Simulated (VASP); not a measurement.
# LaSb: equation of state with PBE

Crystal: LaSb.

```xyz
2
Lattice="4.1705 0.0000 0.0000 0.0000 4.1705 0.0000 0.0000 0.0000 3.5037" Properties=species:S:1:pos:R:3 pbc="T T T"
La    0.0000    0.0000    0.0000
Sb    2.0852    2.0852    1.7519
```

The cell comes from a database or a generator and needn't be the stable form of this composition.

* Program: VASP 6.6.1
* Task: equation of state
* Functional: PBE
* Potentials or basis: VASP PAW PBE potentials, release 64 (La, Sb)
* Cutoff: 520 eV
* k mesh: 7 × 7 × 8
* Occupations: fermi-dirac, width 0.05 eV
* Spin: no spin polarisation
* Further INCAR settings: ALGO = Normal; EDIFF = 1e-07; NBANDS = 15

```yaml
Equilibrium_volume: 30.40 Å³/atom
Bulk_modulus_at_fixed_shape_and_positions: 56 GPa
Pressure_derivative_of_the_bulk_modulus: 4.2
```

Energy against volume, from the lowest point:
```tsv
volume (Å³/atom)	energy (meV/atom)
28.642	19.73
29.251	8.09
29.861	1.69
30.470	0.00
31.079	2.56
31.689	8.96
32.298	18.82
```

All runs of the series together: 4.7 min on 1 thread of Intel(R) Xeon(R) Platinum 8488C (Sapphire Rapids), on a shared host.

Caveat: the cell was scaled at fixed shape and fractional positions, which overstates the stiffness of a crystal with free parameters, most of all of layers and chains. The run has no spin-orbit coupling, so splittings on La, Sb are missing.
